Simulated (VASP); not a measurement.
# BiB with PBE: from relaxation to properties, part 2 of 2

Wanted: the relaxed cell of BiB and its properties. The cell is invented: it takes the structure of a Materials Project entry for YAl (space group 221 there), with all of its atoms replaced by other elements, volume scaled by an estimate. It may not be a known or stable phase.

VASP 6.6.1, plane waves and PAW; the level of theory is named at each step.

So far. Step 6 (Density, ELF and potential (PBE)): In this run the pressure is -0.04 GPa, small enough to go on; single stress components reach 0.04 GPa. Step 7 (Bands along the symmetry lines (PBE)): There is no gap at this level. The relaxed cell has a = 3.360 Å (conventional setting).

The structure was built from a prototype and need not be the compound's stable phase.

**8. Density of states (PBE) (continued)**

The density of states has structure finer than the step of the table below, so its rows give means over 1 eV, whole bins alone (the curve runs from -12.0 to 8.00 eV). Peaks (eV: height): total 1.7: 1.67, 4.6: 1.92, 4.8: 2.12, 5.5: 1.95; B p 1.7: 0.553, 4.6: 0.488, 4.8: 0.480, 6.0: 0.555; Bi p -6.2: 0.129, -2.9: 0.290, 4.8: 0.767, 5.5: 0.694; B s -6.0: 0.275, -1.5: 0.0805, 3.4: 0.077; Bi s -11.8: 0.440, -6.0: 0.091.

States under -12.0 eV and over 8.0 eV are left out. Table of density of states by energy, zero at the Fermi level; means over each step; values in states/eV/cell:

| energy (eV) | total | B p | Bi p | B s | Bi s |
| --- | --- | --- | --- | --- | --- |
| -11 | 0.583 | 0.00743 | 0.0109 | 0.00656 | 0.388 |
| -10 | 0.373 | 0.00281 | 0.00657 | 0.00145 | 0.274 |
| -9 | 0.101 | 3.1e-4 | 0.00160 | 1.1e-4 | 0.0817 |
| -8 | 0.176 | 0.00156 | 0.0282 | 0.0415 | 0.00586 |
| -7 | 0.529 | 0.00850 | 0.0759 | 0.129 | 0.0286 |
| -6 | 0.881 | 0.0158 | 0.101 | 0.239 | 0.0722 |
| -5 | 0.445 | 0.0196 | 0.0604 | 0.105 | 0.0358 |
| -4 | 0.594 | 0.0633 | 0.140 | 0.0454 | 0.0256 |
| -3 | 1.01 | 0.124 | 0.244 | 0.0670 | 0.0336 |
| -2 | 0.847 | 0.116 | 0.193 | 0.0692 | 0.0299 |
| -1 | 0.949 | 0.165 | 0.207 | 0.0598 | 0.0294 |
| 0 | 1.14 | 0.264 | 0.206 | 0.0498 | 0.0273 |
| 1 | 1.16 | 0.326 | 0.182 | 0.0356 | 0.0275 |
| 2 | 1.15 | 0.365 | 0.169 | 0.0195 | 0.0320 |
| 3 | 0.952 | 0.177 | 0.293 | 0.0385 | 0.0106 |
| 4 | 1.30 | 0.289 | 0.409 | 0.0557 | 0.00940 |
| 5 | 1.57 | 0.377 | 0.553 | 0.0325 | 0.00778 |
| 6 | 1.24 | 0.345 | 0.404 | 0.00954 | 0.00473 |
| 7 | 0.213 | 0.0331 | 0.0506 | 7.5e-4 | 1.3e-4 |

The finer mesh and the other smearing move the Fermi level by -0.33 eV from the 7×7×7 run, one measure of the sampling error in the zero of the bands above. Of the states within 0.3 eV of the Fermi level, the largest shares in the PAW spheres are B p 23 % and Bi p 18 %. The rest lies in smaller channels or between the spheres.

**9. Band structure (PBE + SOC)**

This step: PBE, spin-orbit coupling; plane waves and PAW (Bi_d, B); invented cell (VASP 6.6.1).

Levels along the symmetry lines show where the bands peak and cross; KPOINTS_OPT computes them in the converged potential. Spin-orbit coupling needs spinors and the noncollinear program, where each band holds one electron.

INCAR reads:

```
SYSTEM = BiB
PREC = Accurate
ENCUT = 420
EDIFF = 1E-06
NELM = 100
ISMEAR = -1
SIGMA = 0.05
LREAL = .FALSE.
ALGO = Normal
GGA = PE
LNONCOLLINEAR = .TRUE.
MAGMOM = 0 0 0 0 0 0
NBANDS = 30
GGA_COMPAT = .FALSE.
LASPH = .TRUE.
LSORBIT = .TRUE.
LORBIT = 11
LWAVE = .FALSE.
LCHARG = .FALSE.
```

POSCAR reads:

```
BiB
1.0
    3.3604657922      0.0000000000      0.0000000000
    0.0000000000      3.3604657922      0.0000000000
    0.0000000000      0.0000000000      3.3604657922
Bi B
1 1
Direct
    0.5000000000      0.5000000000      0.5000000000
    0.0000000000      0.0000000000      0.0000000000
```

KPOINTS reads:

```
Automatic mesh
0
Gamma
5 5 5
0 0 0
```

KPOINTS_OPT reads:

```
Line mode
16
Line-mode
Reciprocal
  0.00000000   0.00000000   0.00000000 GAMMA
  0.00000000   0.50000000   0.00000000 X

  0.00000000   0.50000000   0.00000000 X
  0.50000000   0.50000000   0.00000000 M

  0.50000000   0.50000000   0.00000000 M
  0.00000000   0.00000000   0.00000000 GAMMA

  0.00000000   0.00000000   0.00000000 GAMMA
  0.50000000   0.50000000   0.50000000 R

  0.50000000   0.50000000   0.50000000 R
  0.00000000   0.50000000   0.00000000 X

  0.50000000   0.50000000   0.00000000 M
  0.50000000   0.50000000   0.50000000 R
```

Potentials, in the order of the species: Bi_d and B (PBE family, release 64).

Command:

```
$ mpirun -np 1 vasp_ncl
```

Wall time 33 s (1 MPI rank of Intel Xeon 6975P-C (Granite Rapids), shared host); peak memory 0.2 GiB.

LASPH is on here and off in scalar runs of this session, so a comparison with those holds both changes.

This step gave:

| Quantity | Value |
| --- | --- |
| SCF cycles | 12 |
| bands | 30 |
| irreducible k-points | 10 |
| free energy (TOTEN) | -7.953 eV |
| energy at zero smearing | -7.937 eV |
| Fermi energy | 7.931 eV |
| pressure | 1.486 GPa |

On-site spin-orbit energy by atom:

| atom | on-site spin-orbit energy (eV) |
| --- | --- |
| Bi1 | -1.48 |
| B2 | 0.00 |

Electronic bands along the path, in eV, zero at the Fermi level; # counts the bands kept in this run:

| point | #7 | #8 | #9 | #10 | #11 | #12 | #15 | #16 |
| --- | --- | --- | --- | --- | --- | --- | --- | --- |
| Γ | -0.40 | -0.40 | -0.40 | -0.40 | 5.74 | 5.74 | 6.22 | 6.22 |
| 0.53 of the way | 0.45 | 0.45 | 0.54 | 0.54 | 4.26 | 4.26 | 6.40 | 6.40 |
| X | 1.84 | 1.84 | 1.96 | 1.96 | 1.99 | 1.99 | 4.23 | 4.23 |
| 0.53 of the way | -1.97 | -1.97 | 2.18 | 2.18 | 3.45 | 3.45 | 5.22 | 5.22 |
| M | -4.99 | -4.99 | 2.37 | 2.37 | 4.13 | 4.13 | 6.10 | 6.10 |
| 0.47 of the way | 0.73 | 0.73 | 1.18 | 1.18 | 2.88 | 2.88 | 6.31 | 6.31 |
| Γ | -0.40 | -0.40 | -0.40 | -0.40 | 5.74 | 5.74 | 6.22 | 6.22 |
| 0.53 of the way | -2.46 | -2.46 | 0.28 | 0.28 | 2.70 | 2.70 | 5.60 | 5.60 |
| R | -1.62 | -1.62 | -1.62 | -1.62 | -1.20 | -1.20 | -1.11 | -1.11 |
| 0.47 of the way | -1.97 | -1.97 | -0.42 | -0.42 | -0.17 | -0.17 | 4.87 | 4.87 |
| X | 1.84 | 1.84 | 1.96 | 1.96 | 1.99 | 1.99 | 4.23 | 4.23 |
| jump to M | -4.99 | -4.99 | 2.37 | 2.37 | 4.13 | 4.13 | 6.10 | 6.10 |
| 0.53 of the way | -3.92 | -3.92 | 0.27 | 0.27 | 0.34 | 0.34 | 2.26 | 2.26 |
| R | -1.62 | -1.62 | -1.62 | -1.62 | -1.20 | -1.20 | -1.11 | -1.11 |

Of the projections kept (Bi, B), the largest for each band there, as a share of the weight inside these atoms' spheres; weight between the spheres isn't counted:

| point | #7 | #8 | #9 | #10 | #11 | #12 | #15 | #16 |
| --- | --- | --- | --- | --- | --- | --- | --- | --- |
| Γ | B 0.55 | B 0.55 | B 0.55 | B 0.55 | Bi 1.00 | Bi 1.00 | B 0.54 | B 0.54 |
| X | B 0.67 | B 0.67 | B 0.92 | B 0.92 | B 0.92 | B 0.92 | Bi 1.00 | Bi 1.00 |
| M | Bi 0.68 | Bi 0.68 | B 1.00 | B 1.00 | Bi 0.64 | Bi 0.64 | Bi 0.82 | Bi 0.82 |
| Γ | B 0.55 | B 0.55 | B 0.55 | B 0.55 | Bi 1.00 | Bi 1.00 | B 0.54 | B 0.54 |
| R | Bi 1.00 | Bi 1.00 | Bi 1.00 | Bi 1.00 | B 0.82 | B 0.82 | B 0.82 | B 0.82 |
| X | B 0.67 | B 0.67 | B 0.92 | B 0.92 | B 0.92 | B 0.92 | Bi 1.00 | Bi 1.00 |

At these settings, which differ from those of the relaxation, the cell is under a pressure of 1.5 GPa. Spin-orbit coupling and whatever else the input changes with it, such as the mesh, can each hold a part of this; the runs don't part them.

**10. Summary of results**

```yaml
relaxed_volume: 18.97 Å³/atom
relaxed_conventional_cell_a_b_c: 3.360, 3.360, 3.360 Å
space_group_after_relaxing_within_0p02_a: Pm-3m (No. 221)
band_gap: none, a metal
dos_at_the_fermi_level: 1.20 states/eV/cell
band_gap_pbe_soc: none, a metal
```

**Reading.** With PBE, BiB relaxes to 18.97 Å³/atom in space group Pm-3m (held by the symmetry of the run) and comes out as a metal. Bands along the symmetry lines (PBE): Of the bands kept, 6 cross the Fermi level on this path. Band structure (PBE + SOC): Of the bands kept, 12 cross the Fermi level on this path (spinor bands, one electron each). LASPH was switched on together with spin-orbit coupling, so shifts put down to the coupling hold both changes, and that of the mesh where it differs. The k-sampling is coarse for a metal, so the Fermi level, pressures and the shape of the cell carry errors. No search among competing phases was made. All values are for a static lattice at zero temperature.

[Lines on the potential files, build, host, timing and source positions are cut from VASP's logs without a mark.]

[Logs are printed without paths, hosts, clocks, repeated set-up lines and the standing remarks that a program may print on its own settings, such as how far it seeks lower states.]

[Hosts, paths, dates, database ids (printed as entryN), source tags and the programs' standing remarks are cut or masked in the printed files.]

[A measured line is paired with the nearest computed mode of its activity, which favours agreement.]

[In band tables of VASP the shares of atoms and orbitals are scaled to a sum of 1 inside the atoms' spheres.]
